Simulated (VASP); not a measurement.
Write the native input for VASP 6.6.1 that does the following.

```yaml
Task: relaxation of cell and atoms
Functional: PBEsol
Potentials_or_basis: VASP PAW PBE potentials, release 64 (Li_sv, Pt)
Cutoff: 600 eV
k_mesh: 12 × 12 × 16
Occupations: gaussian, width 0.1 eV
Spin: no spin polarisation
Dipole_correction: no
Further_INCAR_settings: ALGO = Normal; EDIFF = 1e-07; IBRION = 2; EDIFFG = -0.002; NSW = 100; ISIF = 3
```

The structure of Li2Pt lies in POSCAR:

```
Li2Pt
1.0
    4.1860000000      0.0000000000      0.0000000000
   -2.0930000000      3.6251823402      0.0000000000
    0.0000000000      0.0000000000      2.6610000000
Li Pt
2 1
Direct
    0.3333333333      0.6666666667      0.5000000000
    0.6666666667      0.3333333333      0.5000000000
    0.0000000000      0.0000000000      0.0000000000
```

One way to write it, as run:

INCAR

```
PREC     = Accurate       # precision mode
ENCUT    = 600            # plane-wave cutoff, eV
EDIFF    = 1E-7           # SCF threshold, eV
ISMEAR   = 0              # smearing method
SIGMA    = 0.1            # smearing width, eV
LREAL    = F              # projectors in reciprocal space
LASPH    = T              # aspherical terms in the spheres
NELM     = 100            # most SCF steps
ALGO     = Normal         # electronic algorithm
ISIF     = 3              # what is computed and relaxed
LWAVE    = F              # write WAVECAR
LCHARG   = F              # write CHGCAR
GGA      = PS             # functional
IBRION   = 2              # ionic algorithm
NSW      = 100            # ionic steps
EDIFFG   = -0.002         # ionic threshold
```

KPOINTS

```
regular mesh
0
Gamma
  12 12 16
```

Potentials or basis: VASP PAW PBE potentials, release 64 (Li_sv, Pt).

Launch:

```sh
$ cat potpaw_PBE.64/Li_sv/POTCAR potpaw_PBE.64/Pt/POTCAR > POTCAR
$ mpirun -np 1 vasp_std > vasp.out
```

Results of the run:

* Relaxed volume: 13.18 Å³/atom
* Relaxed cell: a = 4.165 Å, b = 4.165 Å, c = 2.631 Å, α = 90.00°, β = 90.00°, γ = 120.00°
* Space group after relaxing (to 0.1 Å): P6/mmm (No. 191)
* Energy gained by relaxing: 2.0 meV/atom
* Ionic steps: 8
* Pressure after relaxing: 0.0 GPa
* Band gap on the k mesh: zero (bands 8 and 9 overlap by 1.84 eV)

Caveat: the cutoff is under 1.25 times the usual one of these potentials, so pressure, stress and relaxed cells hold a basis-set (Pulay) error; the PAW data sets were made with another functional, which shifts forces and pressure a little; spin-orbit coupling is left out, which moves the levels of the heavy elements.

Wall time 4.1 min on 1 thread of Intel(R) Xeon(R) Platinum 8488C (Sapphire Rapids) (shared host), peak memory 0.27 GiB.
